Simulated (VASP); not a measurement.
# KCaF3 (Pm-3m) in VASP: a series of runs

Runs on KCaF3. Level: PBEsol. Tasks: single point.

Everything below comes from runs of VASP 6.6.1. Logs are shortened: lines on timing, memory, paths and dates and some standing lists are left out, and cuts for length are marked.

### Step 1. The cell of the first run

It takes space group Pm-3m (No. 221, cubic). Conventional cell: a = 4.482 Å, b = 4.482 Å, c = 4.482 Å, α = 90.00°, β = 90.00°, γ = 90.00°. K (site symmetry m-3m) has 12 F at 3.17 Å and 8 Ca at 3.88 Å within 4.2 Å. Ca (site symmetry m-3m) has 6 F at 2.24 Å within 3.0 Å. F (site symmetry 4/mmm) has 2 Ca at 2.24 Å within 3.0 Å.

### Step 2. Single point, PBEsol

File INCAR:

```
SYSTEM = KCaF3
PREC = Accurate
ENCUT = 520
EDIFF = 1E-6
ISMEAR = 0
SIGMA = 0.05
LREAL = .False.
LASPH = .True.
NELM = 80
ALGO = Normal
ISIF = 2
LWAVE = .False.
LCHARG = .False.
GGA = PS
NBANDS = 28
```

File KPOINTS:

```
regular mesh
0
Gamma
  6 6 6
  0 0 0
```

File POSCAR:

```
KCaF3
1.0
    4.4817260000      0.0000000000      0.0000000000
    0.0000000000      4.4817260000      0.0000000000
    0.0000000000      0.0000000000      4.4817260000
K Ca F
1 1 3
Direct
    0.5000000000      0.5000000000      0.5000000000
    0.0000000000      0.0000000000      0.0000000000
    0.0000000000      0.5000000000      0.0000000000
    0.0000000000      0.0000000000      0.5000000000
    0.5000000000      0.0000000000      0.0000000000
```

Potentials or basis: VASP PAW PBE potentials, release 64 (K_sv, Ca_sv, F).

The run is started by

```
> cat potpaw_PBE.64/K_sv/POTCAR potpaw_PBE.64/Ca_sv/POTCAR potpaw_PBE.64/F/POTCAR > POTCAR
> mpirun -np 1 vasp_std > vasp.out
```

OUTCAR:

```text
SYSTEM = KCaF3
   PREC = Accurate
   ENCUT = 520
   EDIFF = 1E-6
   ISMEAR = 0
   LREAL = .False.
   LASPH = .True.
   NELM = 80
   ISIF = 2
   GGA = PS

 ion  position               nearest neighbor table
   1  0.500  0.500  0.500-
   2  0.000  0.000  0.000-   3 2.24   4 2.24   5 2.24   4 2.24   3 2.24   5 2.24
   3  0.000  0.500  0.000-   2 2.24   2 2.24
   4  0.000  0.000  0.500-   2 2.24   2 2.24
   5  0.500  0.000  0.000-   2 2.24   2 2.24

  LATTYP: Found a simple cubic cell.
 ALAT       =     4.4817260000

  Lattice vectors:

 A1 = (   4.4817260000,   0.0000000000,   0.0000000000)
 A2 = (   0.0000000000,   4.4817260000,   0.0000000000)
 A3 = (   0.0000000000,   0.0000000000,   4.4817260000)

Analysis of symmetry for initial positions (statically):
=====================================================================
 Subroutine PRICEL returns:
 Original cell was already a primitive cell.

 Routine SETGRP: Setting up the symmetry group for a
 simple cubic supercell.

 Subroutine GETGRP returns: Found 48 space group operations
 (whereof 48 operations were pure point group operations)
 out of a pool of 48 trial point group operations.

The static configuration has the point symmetry O_h .

Analysis of symmetry for dynamics (positions and initial velocities):
=====================================================================
 Subroutine PRICEL returns:
 Original cell was already a primitive cell.

 Routine SETGRP: Setting up the symmetry group for a
 simple cubic supercell.

 Subroutine GETGRP returns: Found 48 space group operations
 (whereof 48 operations were pure point group operations)
 out of a pool of 48 trial point group operations.

The dynamic configuration has the point symmetry O_h .

 Subroutine INISYM returns: Found 48 space group operations
 (whereof 48 operations are pure point group operations),
 and found     1 'primitive' translations

----------------------------------------------------------------------------------------

                                     Primitive cell

  volume of cell :      90.0194

  direct lattice vectors                    reciprocal lattice vectors
     4.481726000  0.000000000  0.000000000     0.223128322  0.000000000  0.000000000
     0.000000000  4.481726000  0.000000000     0.000000000  0.223128322  0.000000000
     0.000000000  0.000000000  4.481726000     0.000000000  0.000000000  0.223128322

  length of vectors
     4.481726000  4.481726000  4.481726000     0.223128322  0.223128322  0.223128322

  position of ions in fractional coordinates (direct lattice)
     0.500000000  0.500000000  0.500000000
     0.000000000  0.000000000  0.000000000
     0.000000000  0.500000000  0.000000000
     0.000000000  0.000000000  0.500000000
     0.500000000  0.000000000  0.000000000

  ion indices of the primitive-cell ions
   primitive index   ion index
                 1           1
                 2           2
                 3           3
                 4           4
                 5           5

----------------------------------------------------------------------------------------

 KPOINTS: regular mesh

Automatic generation of k-mesh.
 Grid dimensions read from file:
 generate k-points for:    6    6    6

 Generating k-lattice:

  Cartesian coordinates                     Fractional coordinates (reciprocal lattice)
     0.037188054  0.000000000  0.000000000     0.166666667  0.000000000  0.000000000
     0.000000000  0.037188054  0.000000000     0.000000000  0.166666667  0.000000000
     0.000000000  0.000000000  0.037188054     0.000000000  0.000000000  0.166666667

  Length of vectors
     0.037188054  0.037188054  0.037188054

  Shift w.r.t. Gamma in fractional coordinates (k-lattice)
     0.000000000  0.000000000  0.000000000

 Subroutine IBZKPT returns following result:
 ===========================================

 Found     20 irreducible k-points:

 Following reciprocal coordinates:
            Coordinates               Weight
  0.000000  0.000000  0.000000      1.000000
  0.166667  0.000000  0.000000      6.000000
  0.333333  0.000000  0.000000      6.000000
  0.500000  0.000000  0.000000      3.000000
  0.166667  0.166667  0.000000     12.000000
  0.333333  0.166667  0.000000     24.000000
[... 12 lines left out ...]
  0.500000  0.500000  0.333333      6.000000
  0.500000  0.500000  0.500000      1.000000
   k-points           NKPTS =     20   k-points in BZ     NKDIM =     20   number of bands    NBANDS=     28
   number of dos      NEDOS =    301   number of ions     NIONS =      5
   total plane-waves  NPLWV =  46656
   dimension x,y,z NGX =    36 NGY =   36 NGZ =   36
   dimension x,y,z NGXF=    72 NGYF=   72 NGZF=   72
   ions per type =               1   1   3
   NGX,Y,Z   is equivalent  to a cutoff of  13.35, 13.35, 13.35 a.u.
   NGXF,Y,Z  is equivalent  to a cutoff of  26.71, 26.71, 26.71 a.u.
 SYSTEM =  KCaF3
   PREC   = accura    normal or accurate (medium, high low for compatibility)
   ISTART =      0    job   : 0-new  1-cont  2-samecut
   ICHARG =      2    charge: 1-file 2-atom 10-const
   ISPIN  =      1    spin polarized calculation?
   LNONCOLLINEAR =      F non collinear calculations
   LSORBIT =      F    spin-orbit coupling
   LASPH  =      T    aspherical Exc in radial PAW
   ENCUT  =  520.0 eV  38.22 Ry    6.18 a.u.   8.33  8.33  8.33*2*pi/ulx,y,z
   NELM   =     80;   NELMIN=  2; NELMDL= -5     # of ELM steps
   EDIFF  = 0.1E-05   stopping-criterion for ELM
   LREAL  =      F    real-space projection
   EDIFFG = 0.1E-04   stopping-criterion for IOM
   NSW    =      0    number of steps for IOM
   IBRION =     -1    ionic relax: 0-MD 1-quasi-New 2-CG
   NFREE  =      0    steps in history (QN), initial steepest desc. (CG)
   ISIF   =      2    stress and relaxation
   ISYM   =      2    0-nonsym 1-usesym 2-fastsym
   POTIM  = 0.5000    time-step for ionic-motion
   TEBEG  =    0.0;   TEEND  =   0.0 temperature during run
   PSTRESS=    0.0 pullay stress
   NELECT =      40.0000    total number of electrons
   NUPDOWN=      -1.0000    fix difference up-down
   EMIN   =  10.00;   EMAX   =-10.00  energy-range for DOS
   EFERMI =   0.00;   METHOD = LEGACY
   ISMEAR =     0;   SIGMA  =   0.05  broadening in eV -4-tet -1-fermi 0-gaus
   EFERMI_NEDOS =   21; number of points for ismear=-14 and -15
   IALGO  =     38    algorithm
   IMIX   =      4    mixing-type and parameters
     AMIX     =   0.40;   BMIX     =  1.00
     AMIX_MAG =   1.60;   BMIX_MAG =  1.00
  volume/ion in A,a.u.               =      18.00       121.50
  Fermi-wavevector in a.u.,A,eV,Ry     =   1.249250  2.360741 21.233616  1.560627
  Thomas-Fermi vector in A             =   2.383300
   LORBIT       =      0    0 simple, 1 ext, 2 COOP (PROOUT), +10 PAW based schemes
   GGA     = PS    functional components
   LHFCALC =     F    Hartree Fock is set to
   AEXX    =    0.0000 exact exchange contribution
   IVDW    =     0    specifies the selected vdW correction
   LEPSILON=     F    determine dielectric tensor
   LRPA    =     F    only Hartree local field effects (RPA)
 non-spin polarized calculation
 Gauss-broadening in eV      SIGMA  =   0.05
  energy-cutoff  :      520.00
  volume of cell :       90.02
 maximum number of plane-waves:      2469
 NGX is ok and might be reduce to    36
   NGX = 17   NGY = 17   NGZ = 17

 number of electron      40.0000007 magnetization

 Free energy of the ion-electron system (eV)
  ---------------------------------------------------
  ext. energy  EPLUGINS =         0.00000000
  ---------------------------------------------------
  free energy    TOTEN  =       -26.26343000 eV

  energy without entropy =      -26.26343000  energy(sigma->0) =      -26.26343000

 E-fermi :  -2.3313     XC(G=0):  -8.6279

 val. band max:       -2.6824821251   @ k =   0.5000   0.5000   0.5000
 cond. band min:       3.3394449131   @ k =   0.0000   0.0000   0.0000
 fundamental gap:      6.0219270382
 Fermi energy:        -2.3313278151

 k-point     1 :       0.0000    0.0000    0.0000
  band No.  band energies     occupation
      1     -37.9830      2.00000
      2     -29.2236      2.00000
      3     -21.7590      2.00000
      4     -21.6461      2.00000
      5     -21.6461      2.00000
      6     -19.2187      2.00000
[... 20 lines left out ...]
     27       8.4149      0.00000
     28       8.4149      0.00000

 k-point     2 :       0.1667    0.0000    0.0000
  band No.  band energies     occupation
      1     -37.9818      2.00000
      2     -29.2227      2.00000
      3     -21.8383      2.00000
      4     -21.7063      2.00000
      5     -21.6452      2.00000
      6     -19.2175      2.00000
[... 20 lines left out ...]
     27       8.3685      0.00000
     28       8.6783      0.00000

 k-point     3 :       0.3333    0.0000    0.0000
  band No.  band energies     occupation
      1     -37.9793      2.00000
      2     -29.2210      2.00000
      3     -22.0536      2.00000
      4     -21.7244      2.00000
      5     -21.6439      2.00000
      6     -19.2150      2.00000
[... 20 lines left out ...]
     27       8.2247      0.00000
     28       8.7818      0.00000

 k-point     4 :       0.5000    0.0000    0.0000
  band No.  band energies     occupation
      1     -37.9780      2.00000
      2     -29.2202      2.00000
      3     -22.1518      2.00000
      4     -21.7274      2.00000
      5     -21.6436      2.00000
      6     -19.2138      2.00000
[... 454 lines left out ...]
     27       8.7593      0.00000
     28       9.3727      0.00000

 k-point    19 :       0.5000    0.5000    0.3333
  band No.  band energies     occupation
      1     -37.9692      2.00000
      2     -29.2150      2.00000
      3     -22.1487      2.00000
      4     -22.1487      2.00000
      5     -22.0478      2.00000
      6     -18.6415      2.00000
[... 20 lines left out ...]
     27       8.6514      0.00000
     28       9.4031      0.00000

 k-point    20 :       0.5000    0.5000    0.5000
  band No.  band energies     occupation
      1     -37.9680      2.00000
      2     -29.2144      2.00000
      3     -22.1475      2.00000
      4     -22.1475      2.00000
      5     -22.1475      2.00000
      6     -18.4720      2.00000
[... 20 lines left out ...]
     27       8.2475      0.00000
     28      10.0354      0.00000

------------------------ aborting loop because EDIFF is reached ----------------------------------------

  FORCE on cell =-STRESS in cart. coord.  units (eV):
  Direction    XX          YY          ZZ          XY          YZ          ZX
  --------------------------------------------------------------------------------------
  -------------------------------------------------------------------------------------
  Total       -1.2578892     -1.2578892     -1.2578892     -0.0000000     -0.0000000      0.0000000
  in kB      -22.3880917    -22.3880917    -22.3880917     -0.0000000     -0.0000000      0.0000000
  external PRESSURE =     -22.3880917 kB  Pullay stress =       0.0000000 kB

 VOLUME and BASIS-vectors are now :
 -----------------------------------------------------------------------------
  energy-cutoff  :      520.00
  volume of cell :       90.02
      direct lattice vectors                 reciprocal lattice vectors
     4.481726000  0.000000000  0.000000000     0.223128322  0.000000000  0.000000000
     0.000000000  4.481726000  0.000000000     0.000000000  0.223128322  0.000000000
     0.000000000  0.000000000  4.481726000     0.000000000  0.000000000  0.223128322

 POSITION                                       TOTAL-FORCE (eV/Angst)
 -----------------------------------------------------------------------------------
      2.24086      2.24086      2.24086         0.000000      0.000000      0.000000
      0.00000      0.00000      0.00000         0.000000      0.000000      0.000000
      0.00000      2.24086      0.00000         0.000000      0.000000      0.000000
      0.00000      0.00000      2.24086         0.000000      0.000000      0.000000
      2.24086      0.00000      0.00000         0.000000      0.000000      0.000000
 -----------------------------------------------------------------------------------
    total drift:                                0.000000      0.000000     -0.000000

  FREE ENERGIE OF THE ION-ELECTRON SYSTEM (eV)
  ---------------------------------------------------
  free  energy   TOTEN  =       -26.2634300035 eV

  energy  without entropy=      -26.2634300035  energy(sigma->0) =      -26.26343000
```

Wall time 71 s (1 thread of AMD EPYC 7R43 (Zen 3), shared host); peak memory 0.19 GiB.

Results:

```
Free energy            : -26.2634 eV
Pressure               : -2.2 GPa
Band gap on the k mesh : 6.02 eV (least direct gap 6.19 eV)
```

Levels at points of the mesh, in eV from the valence-band top:
```tsv
k point	band 16	band 17	band 18	band 19	band 20	band 21	band 22	band 23	band 24	band 25
(0.00, 0.00, 0.00)	-0.38	-0.38	-0.17	-0.17	-0.17	6.02	8.81	8.81	8.81	9.03
(0.50, 0.00, 0.00)	-0.62	-0.62	-0.50	-0.24	-0.24	8.11	8.69	9.17	9.60	9.60
(0.50, 0.50, 0.00)	-0.68	-0.57	-0.57	-0.48	-0.01	9.09	9.39	9.39	9.39	10.42
(0.50, 0.50, 0.50)	-1.27	-1.27	0.00	0.00	0.00	9.64	9.64	9.64	9.96	9.96
```

Caveat: the PAW data sets were made with another functional, which shifts forces and pressure a little. A k mesh can miss the band edges.

### Step 3. Single point, PBEsol

File INCAR:

```
PREC = Accurate
ENCUT = 520
EDIFF = 1E-7
ISMEAR = 0
SIGMA = 0.05
LREAL = False
LASPH = True
NELM = 60
ALGO = Normal
ISIF = 2
LWAVE = False
LCHARG = False
GGA = PS
NBANDS = 28
```

File KPOINTS:

```
regular mesh
0
Gamma
  6 6 6
```

POSCAR is that of step 2.

Potentials or basis: VASP PAW PBE potentials, release 64 (K_sv, Ca_sv, F).

The run is started by

```
> cat potpaw_PBE.64/K_sv/POTCAR potpaw_PBE.64/Ca_sv/POTCAR potpaw_PBE.64/F/POTCAR > POTCAR
> mpirun -np 1 vasp_std > vasp.out
```

Wall time 79 s (1 thread of AMD EPYC 7R43 (Zen 3), shared host); peak memory 0.19 GiB.

It converged, with:

* Free energy: -26.2634 eV
* Pressure: -2.2 GPa
* Band gap on the k mesh: 6.02 eV (least direct gap 6.19 eV)

Levels at points of the mesh, in eV from the valence-band top:
```
           k point  band 17  band 18  band 19  band 20  band 21  band 22  band 23  band 24
(0.00, 0.00, 0.00)    -0.38    -0.17    -0.17    -0.17     6.02     8.81     8.81     8.81
(0.50, 0.00, 0.00)    -0.62    -0.50    -0.24    -0.24     8.11     8.69     9.17     9.60
(0.50, 0.50, 0.00)    -0.57    -0.57    -0.48    -0.01     9.09     9.39     9.39     9.39
(0.50, 0.50, 0.50)    -1.27     0.00     0.00     0.00     9.64     9.64     9.64     9.96
```

Caveat: the PAW data sets were made with another functional, which shifts forces and pressure a little. A k mesh can miss the band edges.
